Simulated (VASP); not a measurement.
# Rb4Bi3O12 (a cell with a defect) in VASP: relaxation of the atoms with PBEsol

Aim: the relaxation of the atoms of Rb4Bi3O12 (a cell with a defect) with PBEsol.

All numbers are computed with VASP 6.6.1; they aren't measurements. Logs are shortened: lines on timing, memory, paths and dates and some standing lists are left out, and cuts for length are marked.

**1. The cell of the first run**

The cell holds a defect, 19 atoms: a = 8.520 Å, b = 8.520 Å, c = 4.260 Å, α = 90.00°, β = 90.00°, γ = 90.00°.

**2. Relaxation of the atoms, PBEsol**

The input, INCAR:

```
SYSTEM = Rb4Bi3O12
PREC = Accurate
ENCUT = 520
EDIFF = 1E-7
ISMEAR = 0
SIGMA = 0.02
LREAL = .FALSE.
LASPH = .TRUE.
NELM = 120
ALGO = Normal
ISIF = 2
LWAVE = .FALSE.
LCHARG = .FALSE.
GGA = PS
IBRION = 2
NSW = 45
EDIFFG = -0.05
GGA_COMPAT = .FALSE.
NELMIN = 4
KPAR = 4
```

The input, KPOINTS:

```
Automatic mesh
0
Gamma
  2 2 3
  0.5 0.5 0
```

The input, POSCAR:

```
Rb4Bi3O12
1.0
    8.5196440000      0.0000000000      0.0000000000
    0.0000000000      8.5196440000      0.0000000000
    0.0000000000      0.0000000000      4.2598220000
Rb O Bi
4 12 3
Direct
    0.0000000000      0.0000000000      0.0000000000
    0.0000000000      0.5000000000      0.0000000000
    0.5000000000      0.0000000000      0.0000000000
    0.5000000000      0.5000000000      0.0000000000
    0.2500000000      0.2500000000      0.0000000000
    0.2500000000      0.0000000000      0.5000000000
    0.0000000000      0.2500000000      0.5000000000
    0.2500000000      0.7500000000      0.0000000000
    0.2500000000      0.5000000000      0.5000000000
    0.0000000000      0.7500000000      0.5000000000
    0.7500000000      0.2500000000      0.0000000000
    0.7500000000      0.0000000000      0.5000000000
    0.5000000000      0.2500000000      0.5000000000
    0.7500000000      0.7500000000      0.0000000000
    0.7500000000      0.5000000000      0.5000000000
    0.5000000000      0.7500000000      0.5000000000
    0.2500000000      0.7500000000      0.5000000000
    0.7500000000      0.2500000000      0.5000000000
    0.7500000000      0.7500000000      0.5000000000
```

Potentials or basis: VASP PAW PBE potentials, release 64 (Rb_sv, O, Bi_d).

Run with:

```sh
$ cat potpaw_PBE.64/Rb_sv/POTCAR potpaw_PBE.64/O/POTCAR potpaw_PBE.64/Bi_d/POTCAR > POTCAR
$ mpirun -np 4 vasp_std > vasp.out
```

OUTCAR:

```text
SYSTEM = Rb4Bi3O12
   PREC = Accurate
   ENCUT = 520
   EDIFF = 1E-7
   ISMEAR = 0
   LREAL = .FALSE.
   LASPH = .TRUE.
   NELM = 120
   ISIF = 2
   GGA = PS
   IBRION = 2
   NSW = 45
   EDIFFG = -0.05
   NELMIN = 4

 ion  position               nearest neighbor table
   1  0.000  0.000  0.000-   5 3.01   6 3.01   7 3.01   8 3.01  10 3.01  11 3.01  12 3.01  14 3.01
                             6 3.01   7 3.01  10 3.01  12 3.01  18 3.69  19 3.69  17 3.69  17 3.69
   2  0.000  0.500  0.000-   5 3.01   7 3.01   8 3.01   9 3.01  10 3.01  11 3.01  14 3.01  15 3.01
                             7 3.01   9 3.01  10 3.01  15 3.01  18 3.69  19 3.69  17 3.69  17 3.69
   3  0.500  0.000  0.000-   5 3.01   6 3.01   8 3.01  11 3.01  12 3.01  13 3.01  14 3.01  16 3.01
                             6 3.01  12 3.01  13 3.01  16 3.01  18 3.69  19 3.69  17 3.69  17 3.69
   4  0.500  0.500  0.000-   5 3.01   8 3.01   9 3.01  11 3.01  13 3.01  14 3.01  15 3.01  16 3.01
                             9 3.01  13 3.01  15 3.01  16 3.01  18 3.69  19 3.69  17 3.69  17 3.69
   5  0.250  0.250  0.000-   1 3.01   2 3.01   3 3.01   4 3.01
   6  0.250  0.000  0.500-  17 2.13   3 3.01   1 3.01   1 3.01   3 3.01
   7  0.000  0.250  0.500-  18 2.13   2 3.01   1 3.01   1 3.01   2 3.01
   8  0.250  0.750  0.000-  17 2.13  17 2.13   3 3.01   4 3.01   1 3.01   2 3.01
   9  0.250  0.500  0.500-  17 2.13   4 3.01   2 3.01   2 3.01   4 3.01
  10  0.000  0.750  0.500-  17 2.13  19 2.13   1 3.01   2 3.01   1 3.01   2 3.01
  11  0.750  0.250  0.000-  18 2.13  18 2.13   3 3.01   4 3.01   1 3.01   2 3.01
  12  0.750  0.000  0.500-  18 2.13  19 2.13   1 3.01   3 3.01   1 3.01   3 3.01
  13  0.500  0.250  0.500-  18 2.13   4 3.01   3 3.01   3 3.01   4 3.01
  14  0.750  0.750  0.000-  19 2.13  19 2.13   3 3.01   4 3.01   1 3.01   2 3.01
  15  0.750  0.500  0.500-  18 2.13  19 2.13   2 3.01   4 3.01   2 3.01   4 3.01
  16  0.500  0.750  0.500-  17 2.13  19 2.13   3 3.01   4 3.01   3 3.01   4 3.01
  17  0.250  0.750  0.500-   6 2.13   8 2.13   9 2.13  10 2.13  16 2.13   8 2.13   3 3.69   4 3.69
                             1 3.69   1 3.69   2 3.69   3 3.69   4 3.69   2 3.69
  18  0.750  0.250  0.500-   7 2.13  11 2.13  12 2.13  13 2.13  15 2.13  11 2.13   3 3.69   4 3.69
                             1 3.69   1 3.69   2 3.69   3 3.69   4 3.69   2 3.69
  19  0.750  0.750  0.500-  10 2.13  12 2.13  14 2.13  15 2.13  16 2.13  14 2.13   3 3.69   4 3.69
                             1 3.69   1 3.69   2 3.69   3 3.69   4 3.69   2 3.69

  LATTYP: Found a simple tetragonal cell.
 ALAT       =     8.5196440000
 C/A-ratio  =     0.5000000000

  Lattice vectors:

 A1 = (   8.5196440000,   0.0000000000,   0.0000000000)
 A2 = (   0.0000000000,   8.5196440000,   0.0000000000)
 A3 = (   0.0000000000,   0.0000000000,   4.2598220000)

Analysis of symmetry for initial positions (statically):
=====================================================================
 Subroutine PRICEL returns:
 Original cell was already a primitive cell.

 Routine SETGRP: Setting up the symmetry group for a
 simple tetragonal supercell.

 Subroutine GETGRP returns: Found 16 space group operations
 (whereof  4 operations were pure point group operations)
 out of a pool of 16 trial point group operations.

The static configuration has the point symmetry C_2v.
 The point group associated with its full space group is D_4h.

Analysis of symmetry for dynamics (positions and initial velocities):
=====================================================================
 Subroutine PRICEL returns:
 Original cell was already a primitive cell.

 Routine SETGRP: Setting up the symmetry group for a
 simple tetragonal supercell.

 Subroutine GETGRP returns: Found 16 space group operations
 (whereof  4 operations were pure point group operations)
 out of a pool of 16 trial point group operations.

The dynamic configuration has the point symmetry C_2v.
 The point group associated with its full space group is D_4h.

 Subroutine INISYM returns: Found 16 space group operations
 (whereof  4 operations are pure point group operations),
 and found     1 'primitive' translations

----------------------------------------------------------------------------------------

                                     Primitive cell

  volume of cell :     309.1963

  direct lattice vectors                    reciprocal lattice vectors
     8.519644000  0.000000000  0.000000000     0.117375796  0.000000000  0.000000000
     0.000000000  8.519644000  0.000000000     0.000000000  0.117375796  0.000000000
     0.000000000  0.000000000  4.259822000     0.000000000  0.000000000  0.234751593

  length of vectors
     8.519644000  8.519644000  4.259822000     0.117375796  0.117375796  0.234751593
[... 58 lines left out ...]

  Length of vectors
     0.058687898  0.058687898  0.078250531

  Shift w.r.t. Gamma in fractional coordinates (k-lattice)
     0.500000000  0.500000000  0.000000000

 Subroutine IBZKPT returns following result:
 ===========================================

 Found      2 irreducible k-points:

 Following reciprocal coordinates:
            Coordinates               Weight
  0.250000  0.250000  0.000000      4.000000
  0.250000  0.250000  0.333333      8.000000
   k-points           NKPTS =      2   k-points in BZ     NKDIM =      2   number of bands    NBANDS=     91
   number of dos      NEDOS =    301   number of ions     NIONS =     19
   total plane-waves  NPLWV = 131072
   dimension x,y,z NGX =    64 NGY =   64 NGZ =   32
   dimension x,y,z NGXF=   128 NGYF=  128 NGZF=   64
   ions per type =               4  12   3
   NGX,Y,Z   is equivalent  to a cutoff of  12.49, 12.49, 12.49 a.u.
   NGXF,Y,Z  is equivalent  to a cutoff of  24.98, 24.98, 24.98 a.u.
 SYSTEM =  Rb4Bi3O12
   PREC   = accura    normal or accurate (medium, high low for compatibility)
   ISTART =      0    job   : 0-new  1-cont  2-samecut
   ICHARG =      2    charge: 1-file 2-atom 10-const
   ISPIN  =      1    spin polarized calculation?
   LNONCOLLINEAR =      F non collinear calculations
   LSORBIT =      F    spin-orbit coupling
   LASPH  =      T    aspherical Exc in radial PAW
   ENCUT  =  520.0 eV  38.22 Ry    6.18 a.u.  15.84 15.84  7.92*2*pi/ulx,y,z
   NELM   =    120;   NELMIN=  4; NELMDL= -5     # of ELM steps
   EDIFF  = 0.1E-06   stopping-criterion for ELM
   LREAL  =      F    real-space projection
   EDIFFG = -.5E-01   stopping-criterion for IOM
   NSW    =     45    number of steps for IOM
   IBRION =      2    ionic relax: 0-MD 1-quasi-New 2-CG
   NFREE  =      1    steps in history (QN), initial steepest desc. (CG)
   ISIF   =      2    stress and relaxation
   ISYM   =      2    0-nonsym 1-usesym 2-fastsym
   POTIM  = 0.5000    time-step for ionic-motion
   TEBEG  =    0.0;   TEEND  =   0.0 temperature during run
   PSTRESS=    0.0 pullay stress
   NELECT =     153.0000    total number of electrons
   NUPDOWN=      -1.0000    fix difference up-down
   EMIN   =  10.00;   EMAX   =-10.00  energy-range for DOS
   EFERMI =   0.00;   METHOD = LEGACY
   ISMEAR =     0;   SIGMA  =   0.02  broadening in eV -4-tet -1-fermi 0-gaus
   EFERMI_NEDOS =   21; number of points for ismear=-14 and -15
   IALGO  =     38    algorithm
   IMIX   =      4    mixing-type and parameters
     AMIX     =   0.40;   BMIX     =  1.00
     AMIX_MAG =   1.60;   BMIX_MAG =  1.00
  volume/ion in A,a.u.               =      16.27       109.82
  Fermi-wavevector in a.u.,A,eV,Ry     =   1.294873  2.446955 22.812837  1.676696
  Thomas-Fermi vector in A             =   2.426428
   LORBIT       =      0    0 simple, 1 ext, 2 COOP (PROOUT), +10 PAW based schemes
   GGA     = PS    functional components
   LHFCALC =     F    Hartree Fock is set to
   AEXX    =    0.0000 exact exchange contribution
   IVDW    =     0    specifies the selected vdW correction
   LEPSILON=     F    determine dielectric tensor
   LRPA    =     F    only Hartree local field effects (RPA)
 conjugate gradient relaxation of ions
 non-spin polarized calculation
 Gauss-broadening in eV      SIGMA  =   0.02
  energy-cutoff  :      520.00
  volume of cell :      309.20
 maximum number of plane-waves:      8335
 NGX is ok and might be reduce to    64
   NGX = 31   NGY = 31   NGZ = 15

--------------------------------------- Ionic step        1  -------------------------------------------

 number of electron     152.9999979 magnetization

 Free energy of the ion-electron system (eV)
  ---------------------------------------------------
  ext. energy  EPLUGINS =         0.00000000
  ---------------------------------------------------
  free energy    TOTEN  =       -90.84553644 eV

  energy without entropy =      -90.83847900  energy(sigma->0) =      -90.84200772

------------------------ aborting loop because EDIFF is reached ----------------------------------------

  FORCE on cell =-STRESS in cart. coord.  units (eV):
  Direction    XX          YY          ZZ          XY          YZ          ZX
  --------------------------------------------------------------------------------------
  -------------------------------------------------------------------------------------
  Total       -4.1736068     -4.1736068     -0.2167127      0.0000000      0.0000000      0.0000000
  in kB      -21.6265760    -21.6265760     -1.1229504      0.0000000      0.0000000      0.0000000
  external PRESSURE =     -14.7920341 kB  Pullay stress =       0.0000000 kB
[... 358 lines left out ...]
--------------------------------------- Ionic step        8  -------------------------------------------

 number of electron     152.9999988 magnetization

 Free energy of the ion-electron system (eV)
  ---------------------------------------------------
  ext. energy  EPLUGINS =         0.00000000
  ---------------------------------------------------
  free energy    TOTEN  =       -91.34139107 eV

  energy without entropy =      -91.33305441  energy(sigma->0) =      -91.33722274

 E-fermi :   1.0412     XC(G=0): -10.0583

 val. band max:        1.0082982166   @ k =   0.2500   0.2500   0.3333
 cond. band min:       1.0552465288   @ k =   0.2500   0.2500   0.0000
 fundamental gap:      0.0469483122
 Fermi energy:         1.0411952106

 k-point     1 :       0.2500    0.2500    0.0000
  band No.  band energies     occupation
      1     -22.1931      2.00000
      2     -22.1656      2.00000
      3     -22.1650      2.00000
      4     -22.1435      2.00000
      5     -21.0380      2.00000
      6     -21.0356      2.00000
[... 80 lines left out ...]
     87       9.5357      0.00000
     88       9.6635      0.00000

 k-point     2 :       0.2500    0.2500    0.3333
  band No.  band energies     occupation
      1     -22.1703      2.00000
      2     -22.1482      2.00000
      3     -22.1481      2.00000
      4     -22.1292      2.00000
      5     -21.0218      2.00000
      6     -20.9898      2.00000
[... 80 lines left out ...]
     87       9.1217      0.00000
     88       9.4758      0.00000
 [bands above 88 left out]

------------------------ aborting loop because EDIFF is reached ----------------------------------------

  FORCE on cell =-STRESS in cart. coord.  units (eV):
  Direction    XX          YY          ZZ          XY          YZ          ZX
  --------------------------------------------------------------------------------------
  -------------------------------------------------------------------------------------
  Total        2.1698224      2.1698224      1.3482244      0.0000000      0.0000000      0.0000000
  in kB       11.2434714     11.2434714      6.9861581      0.0000000      0.0000000      0.0000000
  external PRESSURE =       9.8243669 kB  Pullay stress =       0.0000000 kB
[... 34 lines left out ...]
  FREE ENERGIE OF THE ION-ELECTRON SYSTEM (eV)
  ---------------------------------------------------
  free  energy   TOTEN  =       -91.3413910749 eV

  energy  without entropy=      -91.3330544076  energy(sigma->0) =      -91.33722274

 reached required accuracy - stopping structural energy minimisation
```

Wall time 11 min (4 MPI ranks of Intel Xeon Platinum 8259CL at 2.50GHz (Skylake/Cascade Lake), shared host); peak memory 0.41 GiB.

Results:

```yaml
Free_energy: -91.3414 eV
Energy_gained_by_relaxing: 26.1 meV/atom
Ionic_steps: 8
Pressure_after_relaxing: 1.0 GPa
Largest_force_after_relaxing: 0.041 eV/Å
Band_gap_on_the_k_mesh: zero (an odd number of electrons rules out a gap without spin polarisation)
```

Forces in eV/Å, atoms in the order of the input:
```
Rb   0.014  0.014  0.000
Rb   0.014 -0.014  0.000
Rb  -0.014  0.014  0.000
Rb  -0.014 -0.014  0.000
O    0.000  0.000  0.000
O    0.000 -0.041  0.000
O   -0.041  0.000  0.000
O    0.000  0.000  0.000
O    0.000  0.041  0.000
O    0.022  0.000  0.000
O    0.000  0.000  0.000
O    0.000  0.022  0.000
O    0.041  0.000  0.000
O    0.000  0.000  0.000
O    0.000 -0.022  0.000
O   -0.022  0.000  0.000
Bi   0.000  0.000  0.000
Bi   0.000  0.000  0.000
Bi   0.000  0.000  0.000
```

Stress tensor (GPa, compression positive):
```
1.12 0.00 0.00
0.00 1.12 0.00
0.00 0.00 0.70
```

Step by step:
```
step  energy change (eV)  largest force (eV/Å)  pressure (GPa)
   1              0.0000                1.0347           -1.48
   2             -0.2525                0.7111           -0.54
   3             -0.3953                0.3431            1.28
   4             -0.4350                0.2763            1.40
   5             -0.4431                0.3141            1.51
   6             -0.4765                0.1575            1.19
   7             -0.4928                0.0955            0.81
   8             -0.4959                0.0409            0.98
```

Final structure:
```
Rb O Bi
1.0
     8.51964    0.00000    0.00000
     0.00000    8.51964    0.00000
     0.00000    0.00000    4.25982
Rb O Bi
4 12 3
Direct
  0.01475 0.01475 0.00000
  0.01475 0.48525 0.00000
  0.48525 0.01475 0.00000
  0.48525 0.48525 0.00000
  0.25000 0.25000 0.00000
  0.25000 0.98667 0.50000
  0.98667 0.25000 0.50000
  0.25000 0.75000 0.00000
  0.25000 0.51333 0.50000
  0.99532 0.75000 0.50000
  0.75000 0.25000 0.00000
  0.75000 0.99532 0.50000
  0.51333 0.25000 0.50000
  0.75000 0.75000 0.00000
  0.75000 0.50468 0.50000
  0.50468 0.75000 0.50000
  0.25000 0.75000 0.50000
  0.75000 0.25000 0.50000
  0.75000 0.75000 0.50000
```

Levels at points of the mesh, in eV from the Fermi level:
```
           k point  band 74  band 75  band 76  band 77  band 78  band 79
(0.25, 0.25, 0.00)    -0.47    -0.37    -0.28    -0.17     0.01     0.02
```

Caveat: the k points lie up to 0.49 Å⁻¹ apart, too coarse for converged energies and pressures of a metal; the PAW data sets were made with another functional, which shifts forces and pressure a little; spin-orbit coupling is left out, which moves the levels of the heavy elements; an odd number of electrons without spin polarisation forces a metal; a magnetic or distorted state may lie lower; the relaxation stopped at a loose force limit of 0.05 eV/Å, so its end isn't a converged minimum.

The gap in the log of VASP goes by the Fermi energy; the results here count the filled bands.